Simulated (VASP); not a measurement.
# In16NO23 (a cell with a defect) in VASP: further runs

In16NO23 (a cell with a defect) is run at these levels: PBE; tasks: single point.

Everything below comes from runs of VASP 6.6.1. Logs are shortened: lines on timing, memory, paths and dates and some standing lists are left out, and cuts for length are marked.

### Step 1. The cell of the first run

The cell holds a defect, 40 atoms: a = 8.910 Å, b = 8.910 Å, c = 8.910 Å, α = 109.47°, β = 109.47°, γ = 109.47°.

### Step 2. Single point, PBE

File INCAR:

```
SYSTEM = In16NO23
PREC = Accurate ; ENCUT = 520
EDIFF = 1E-6 ; ISMEAR = -1
SIGMA = 0.01 ; LREAL = Auto
LASPH = .TRUE. ; NELM = 120
ALGO = Normal ; ISIF = 2
LWAVE = .FALSE. ; LCHARG = .FALSE.
GGA = PE ; NBANDS = 202
NELECT = 352.0 ; GGA_COMPAT = .FALSE.
```

File KPOINTS:

```
Automatic mesh
0
Gamma
  1 1 1
  0.25 0.25 0.25
```

File POSCAR:

```
In16NO23
1.0
   -5.1442825100      5.1442825100      5.1442825100
    5.1442825100     -5.1442825100      5.1442825100
    5.1442825100      5.1442825100     -5.1442825100
In N O
16 1 23
Direct
    0.2832779842      0.5321043039      0.7510059318
    0.7155963503      0.4645467700      0.2479923976
   -0.0014109727      0.4990348036     -0.0001280317
    0.0012050169     -0.0000809739      0.4999994187
    0.7513298696      0.2849011851      0.5340002811
    0.2590633326      0.7189786768      0.4698129500
    0.7780380306      0.0275048546      0.7463771583
    0.2162182215      0.9660823449      0.2494680140
    0.5341693012      0.7509038575      0.2889742104
    0.7491842622      0.7825277581      0.0348734728
    0.4996553392     -0.0022581702      0.0002356618
    0.5037790903      0.5075151545      0.5039555949
    0.2486670880      0.2136325017      0.9645057149
    0.4663557339      0.2489219933      0.7151441351
    0.9660259668      0.2492137848      0.2173907423
    0.0338987427      0.7489139933      0.7833757752
    0.5360889992      0.7707235457      0.5401561266
    0.7751974456      0.5424161480      0.5357225989
    0.5077216744      0.2307961974      0.9598739330
    0.7731687655      0.7270778117      0.2649260905
    0.2223014460      0.4485544625      0.4653215183
    0.2720564586      0.0063552124      0.0440089158
    0.4550604142      0.4549969584      0.2216350369
    0.9521464558      0.7266286651      0.9884742330
    0.7331304793      0.2277743116      0.2704450723
    0.9660535177      0.5083882448      0.2377373530
    0.2356887811      0.9633696460      0.5072482264
    0.0397140703      0.2675806015      0.0042502435
    0.0374969971      0.4924991612      0.7662046409
    0.7296640355      0.9935039166      0.9628877043
    0.2653916950      0.7349552812      0.2184321130
    0.9957935552      0.9554731934      0.7279178571
    0.7284576096      0.2656623421      0.7714920111
    0.2641802043      0.7706392171      0.7299742643
    0.2289422951      0.2710712559      0.7365902778
    0.4926892619      0.7630854127      0.0396953764
    0.0086732217      0.0417062716      0.2711925572
    0.7746746911      0.0453347177      0.4930615885
    0.5431946027      0.5344115002      0.7753888590
    0.4639121517      0.2308493177      0.4564280269
```

Potentials or basis: VASP PAW PBE potentials, release 64 (In_d, N, O).

Started as:

```sh
> cat potpaw_PBE.64/In_d/POTCAR potpaw_PBE.64/N/POTCAR potpaw_PBE.64/O/POTCAR > POTCAR
> mpirun -np 1 vasp_std > vasp.out
```

OUTCAR:

```text
SYSTEM = In16NO23
   PREC = Accurate
   ENCUT = 520
   EDIFF = 1E-6
   ISMEAR = -1
   LREAL = Auto
   LASPH = .TRUE.
   NELM = 120
   ISIF = 2
   GGA = PE
   NELECT = 352.0

 ion  position               nearest neighbor table
   1  0.283  0.532  0.751-  29 2.16  35 2.16  21 2.21  39 2.25  36 2.25  34 2.25  11 3.40  12 3.41
                            16 3.42  10 3.42  14 3.42   6 3.43   4 3.88   3 3.89   5 3.89  13 3.90
   2  0.716  0.465  0.248-  20 2.16  26 2.17  23 2.22  25 2.24  18 2.24  19 2.25  11 3.40  15 3.41
                             5 3.42  12 3.42  13 3.42   9 3.43   3 3.87  10 3.89  14 3.90   4 3.90
   3  0.999  0.499  1.000-  31 2.17  33 2.20  29 2.21  26 2.21  28 2.22  24 2.23   5 3.40  16 3.40
                             8 3.41  15 3.41   6 3.43   7 3.44   2 3.87  14 3.88  10 3.89   1 3.89
   4  0.001  1.000  0.500-  38 2.17  27 2.20  32 2.21  37 2.21  35 2.21  20 2.21  13 3.39  14 3.39
                            10 3.39   8 3.40   9 3.41   7 3.42  15 3.88   1 3.88  16 3.89   5 3.90
   5  0.751  0.285  0.534-  38 2.14  25 2.17  18 2.23  29 2.23  40 2.25  33 2.25   3 3.40  16 3.40
                             2 3.42  14 3.42  12 3.43   7 3.44  15 3.89   1 3.89  11 3.89   4 3.90
   6  0.259  0.719  0.470-  17 2.17  27 2.18  34 2.19  26 2.27  21 2.31  31 2.31  12 3.33   9 3.34
                             1 3.43   3 3.43   8 3.43  15 3.45   7 3.80  11 3.87  14 3.89   4 3.93
   7  0.778  0.028  0.746-  17 2.13  30 2.20  28 2.26  33 2.26  32 2.28  38 2.31   9 3.35   4 3.42
                             3 3.44   5 3.44  13 3.45  15 3.45  12 3.79   6 3.80  11 3.88  14 3.90
   8  0.216  0.966  0.249-  22 2.16  40 2.18  31 2.19  37 2.21  27 2.25  24 2.28   4 3.40   3 3.41
                            14 3.41  16 3.42  10 3.42   6 3.43  11 3.88  13 3.90  15 3.90   9 3.90
   9  0.534  0.751  0.289-  36 2.17  17 2.18  31 2.20  20 2.28  23 2.29  38 2.29   6 3.34  12 3.34
                             7 3.35   4 3.41   2 3.43  10 3.44   8 3.90  11 3.90   3 3.91   5 3.91
  10  0.749  0.783  0.035-  24 2.16  39 2.16  30 2.22  20 2.22  36 2.25  37 2.25  11 3.39   4 3.39
                             1 3.42  15 3.42   8 3.42   9 3.44  12 3.87   3 3.89   2 3.89   7 3.90
  11  0.500  0.998  0.000-  30 2.19  34 2.20  25 2.20  19 2.21  22 2.21  36 2.22  10 3.39   1 3.40
                            16 3.40  15 3.40   2 3.40  13 3.41   6 3.87   7 3.88   8 3.88   5 3.89
[... 32 lines left out ...]
  39  0.543  0.534  0.775-  10 2.16  14 2.22  12 2.24   1 2.25
  40  0.464  0.231  0.456-   8 2.18  12 2.24   5 2.25  14 2.25

  LATTYP: Found a body centered cubic cell.
 ALAT       =    10.2885650200

  Lattice vectors:

 A1 = (  -5.1442825100,   5.1442825100,   5.1442825100)
 A2 = (   5.1442825100,  -5.1442825100,   5.1442825100)
 A3 = (   5.1442825100,   5.1442825100,  -5.1442825100)

Analysis of symmetry for initial positions (statically):
=====================================================================
 Subroutine PRICEL returns:
 Original cell was already a primitive cell.

 Routine SETGRP: Setting up the symmetry group for a
 body centered cubic supercell.

 Subroutine GETGRP returns: Found  1 space group operations
 (whereof  1 operations were pure point group operations)
 out of a pool of 48 trial point group operations.

The static configuration has the point symmetry C_1 .

Analysis of symmetry for dynamics (positions and initial velocities):
=====================================================================
 Subroutine PRICEL returns:
 Original cell was already a primitive cell.

 Routine SETGRP: Setting up the symmetry group for a
 body centered cubic supercell.

 Subroutine GETGRP returns: Found  1 space group operations
 (whereof  1 operations were pure point group operations)
 out of a pool of 48 trial point group operations.

The dynamic configuration has the point symmetry C_1 .

 Subroutine INISYM returns: Found  1 space group operations
 (whereof  1 operations are pure point group operations),
 and found     1 'primitive' translations

----------------------------------------------------------------------------------------

                                     Primitive cell

  volume of cell :     544.5458

  direct lattice vectors                    reciprocal lattice vectors
    -5.144282510  5.144282510  5.144282510     0.000000000  0.097195284  0.097195284
     5.144282510 -5.144282510  5.144282510     0.097195284  0.000000000  0.097195284
     5.144282510  5.144282510 -5.144282510     0.097195284  0.097195284  0.000000000

  length of vectors
     8.910158676  8.910158676  8.910158676     0.137454889  0.137454889  0.137454889

  position of ions in fractional coordinates (direct lattice)
     0.283277984  0.532104304  0.751005932
     0.715596350  0.464546770  0.247992398
     0.998589027  0.499034804  0.999871968
     0.001205017  0.999919026  0.499999419
     0.751329870  0.284901185  0.534000281
     0.259063333  0.718978677  0.469812950
[... 32 lines left out ...]
     0.543194603  0.534411500  0.775388859
     0.463912152  0.230849318  0.456428027

  ion indices of the primitive-cell ions
   primitive index   ion index
                 1           1
                 2           2
                 3           3
                 4           4
                 5           5
                 6           6
[... 32 lines left out ...]
                39          39
                40          40

----------------------------------------------------------------------------------------

 KPOINTS: Automatic mesh

Automatic generation of k-mesh.
 Grid dimensions read from file:
 generate k-points for:    1    1    1

 Generating k-lattice:

  Cartesian coordinates                     Fractional coordinates (reciprocal lattice)
     0.000000000  0.097195284  0.097195284     1.000000000  0.000000000  0.000000000
     0.097195284  0.000000000  0.097195284     0.000000000  1.000000000  0.000000000
     0.097195284  0.097195284  0.000000000     0.000000000  0.000000000  1.000000000

  Length of vectors
     0.137454889  0.137454889  0.137454889

  Shift w.r.t. Gamma in fractional coordinates (k-lattice)
     0.250000000  0.250000000  0.250000000

 Subroutine IBZKPT returns following result:
 ===========================================

 Found      1 irreducible k-points:

 Following reciprocal coordinates:
            Coordinates               Weight
  0.250000  0.250000  0.250000      2.000000
   k-points           NKPTS =      1   k-points in BZ     NKDIM =      1   number of bands    NBANDS=    202
   number of dos      NEDOS =    301   number of ions     NIONS =     40
   total plane-waves  NPLWV = 343000
   dimension x,y,z NGX =    70 NGY =   70 NGZ =   70
   dimension x,y,z NGXF=   140 NGYF=  140 NGZF=  140
   ions per type =              16   1  23
   NGX,Y,Z   is equivalent  to a cutoff of  13.06, 13.06, 13.06 a.u.
   NGXF,Y,Z  is equivalent  to a cutoff of  26.12, 26.12, 26.12 a.u.
 SYSTEM =  In16NO23
   PREC   = accura    normal or accurate (medium, high low for compatibility)
   ISTART =      0    job   : 0-new  1-cont  2-samecut
   ICHARG =      2    charge: 1-file 2-atom 10-const
   ISPIN  =      1    spin polarized calculation?
   LNONCOLLINEAR =      F non collinear calculations
   LSORBIT =      F    spin-orbit coupling
   LASPH  =      T    aspherical Exc in radial PAW
   ENCUT  =  520.0 eV  38.22 Ry    6.18 a.u.  16.57 16.57 16.57*2*pi/ulx,y,z
   NELM   =    120;   NELMIN=  2; NELMDL= -5     # of ELM steps
   EDIFF  = 0.1E-05   stopping-criterion for ELM
   LREAL  =      T    real-space projection
   EDIFFG = 0.1E-04   stopping-criterion for IOM
   NSW    =      0    number of steps for IOM
   IBRION =     -1    ionic relax: 0-MD 1-quasi-New 2-CG
   NFREE  =      0    steps in history (QN), initial steepest desc. (CG)
   ISIF   =      2    stress and relaxation
   ISYM   =      2    0-nonsym 1-usesym 2-fastsym
   POTIM  = 0.5000    time-step for ionic-motion
   TEBEG  =    0.0;   TEEND  =   0.0 temperature during run
   PSTRESS=    0.0 pullay stress
   NELECT =     352.0000    total number of electrons
   NUPDOWN=      -1.0000    fix difference up-down
   EMIN   =  10.00;   EMAX   =-10.00  energy-range for DOS
   EFERMI =   0.00;   METHOD = LEGACY
   ISMEAR =    -1;   SIGMA  =   0.01  broadening in eV -4-tet -1-fermi 0-gaus
   EFERMI_NEDOS =   21; number of points for ismear=-14 and -15
   IALGO  =     38    algorithm
   IMIX   =      4    mixing-type and parameters
     AMIX     =   0.40;   BMIX     =  1.00
     AMIX_MAG =   1.60;   BMIX_MAG =  1.00
  volume/ion in A,a.u.               =      13.61        91.87
  Fermi-wavevector in a.u.,A,eV,Ry     =   1.415503  2.674914 27.261311  2.003650
  Thomas-Fermi vector in A             =   2.536935
   LORBIT       =      0    0 simple, 1 ext, 2 COOP (PROOUT), +10 PAW based schemes
   GGA     = PE    functional components
   LHFCALC =     F    Hartree Fock is set to
   AEXX    =    0.0000 exact exchange contribution
   IVDW    =     0    specifies the selected vdW correction
   LEPSILON=     F    determine dielectric tensor
   LRPA    =     F    only Hartree local field effects (RPA)
 non-spin polarized calculation
  energy-cutoff  :      520.00
  volume of cell :      544.55
 maximum number of plane-waves:     14672
 NGX is ok and might be reduce to    70
   NGX = 33   NGY = 33   NGZ = 33

 number of electron     351.9999974 magnetization

 Free energy of the ion-electron system (eV)
  ---------------------------------------------------
  ext. energy  EPLUGINS =         0.00000000
  ---------------------------------------------------
  free energy    TOTEN  =      -216.35788610 eV

  energy without entropy =     -216.35788610  energy(sigma->0) =     -216.35788610

 E-fermi :   5.8482     XC(G=0): -10.8039

 val. band max:        5.5420800027   @ k =   0.2500   0.2500   0.2500
 cond. band min:       8.6141824930   @ k =   0.2500   0.2500   0.2500
 fundamental gap:      3.0721024903
 Fermi energy:         5.8482411618

 k-point     1 :       0.2500    0.2500    0.2500
  band No.  band energies     occupation
      1     -12.2612      2.00000
      2     -12.2456      2.00000
      3     -12.2344      2.00000
      4     -12.0917      2.00000
      5     -11.8842      2.00000
      6     -11.8618      2.00000
[... 180 lines left out ...]
    187      10.8347      0.00000
    188      10.8662      0.00000
 [bands above 188 left out]

------------------------ aborting loop because EDIFF is reached ----------------------------------------

  FORCE on cell =-STRESS in cart. coord.  units (eV):
  Direction    XX          YY          ZZ          XY          YZ          ZX
  --------------------------------------------------------------------------------------
  -------------------------------------------------------------------------------------
  Total       15.5561337     15.2750426     15.1282619      0.0208734     -0.0075389     -0.4717253
  in kB       45.7696747     44.9426408     44.5107788      0.0614144     -0.0221811     -1.3879230
  external PRESSURE =      45.0743648 kB  Pullay stress =       0.0000000 kB

 VOLUME and BASIS-vectors are now :
 -----------------------------------------------------------------------------
  energy-cutoff  :      520.00
  volume of cell :      544.55
      direct lattice vectors                 reciprocal lattice vectors
    -5.144282510  5.144282510  5.144282510     0.000000000  0.097195284  0.097195284
     5.144282510 -5.144282510  5.144282510     0.097195284  0.000000000  0.097195284
     5.144282510  5.144282510 -5.144282510     0.097195284  0.097195284  0.000000000

 POSITION                                       TOTAL-FORCE (eV/Angst)
 -----------------------------------------------------------------------------------
      5.14342      2.58335      0.33117         0.008076      0.010434      0.009569
     -0.01573      2.56721      4.79525        -0.005645     -0.005743      0.001886
      2.57378      7.71347      2.56058        -0.006068     -0.000845     -0.007075
      7.70981     -2.56553      2.57793        -0.001237      0.003755     -0.002998
      0.34761      5.14649      2.58362         0.003459     -0.005437      0.007657
      4.78279      0.05092      2.61447        -0.005944     -0.007715     -0.005754
[... 32 lines left out ...]
      3.94364      4.03400      1.55469        -0.010911      0.004003      0.003163
      1.14905      3.54694      1.22605         0.004019     -0.013645      0.007644
 -----------------------------------------------------------------------------------
    total drift:                               -0.003115     -0.031466     -0.000058

  FREE ENERGIE OF THE ION-ELECTRON SYSTEM (eV)
  ---------------------------------------------------
  free  energy   TOTEN  =      -216.3578860988 eV

  energy  without entropy=     -216.3578860988  energy(sigma->0) =     -216.35788610
```

It took 7.3 min on 1 thread of Intel Xeon Platinum 8488C (Sapphire Rapids), shared host; peak memory 0.7 GiB.

What came out:

```yaml
Free_energy: -216.3579 eV
Largest_force: 0.041 eV/Å
```

Forces in eV/Å, atoms in the order of the input:
```
In   0.008  0.010  0.010
In  -0.006 -0.006  0.002
In  -0.006 -0.001 -0.007
In  -0.001  0.004 -0.003
In   0.003 -0.005  0.008
In  -0.006 -0.008 -0.006
In  -0.032 -0.012 -0.022
In   0.001 -0.006  0.002
In   0.007  0.012 -0.008
In   0.001 -0.008  0.003
In   0.007  0.000 -0.002
In  -0.002  0.001  0.003
In  -0.002  0.012 -0.003
In  -0.009 -0.003 -0.004
In   0.012 -0.002 -0.014
In  -0.002  0.000  0.008
N    0.017  0.011  0.015
O    0.002 -0.004  0.003
O   -0.003  0.000  0.004
O   -0.004  0.002  0.006
O   -0.003  0.004 -0.008
O    0.001  0.006 -0.001
O    0.012 -0.003 -0.005
O    0.000 -0.001 -0.003
O   -0.002  0.010 -0.004
O    0.013  0.006  0.011
O   -0.003  0.002 -0.010
O    0.001  0.001  0.001
O   -0.001  0.006  0.001
O   -0.005  0.001  0.005
O   -0.006  0.001  0.006
O    0.001 -0.008  0.002
O    0.005  0.012 -0.003
O   -0.001 -0.014  0.003
O    0.005 -0.009  0.001
O    0.006  0.005 -0.016
O    0.003  0.003  0.008
O   -0.007 -0.010  0.006
O   -0.011  0.004  0.003
O    0.004 -0.014  0.008
```

Caveat: the k points lie up to 0.86 Å⁻¹ apart, too coarse for converged energies, forces and pressures; the cell carries a net charge on a neutralising background, which shifts energy and pressure; the cell is charged against a uniform background, so pressure and absolute levels hang on convention; spin-orbit coupling is left out, which moves the levels of the heavy elements.

(Part 1 of 2 ends here.)
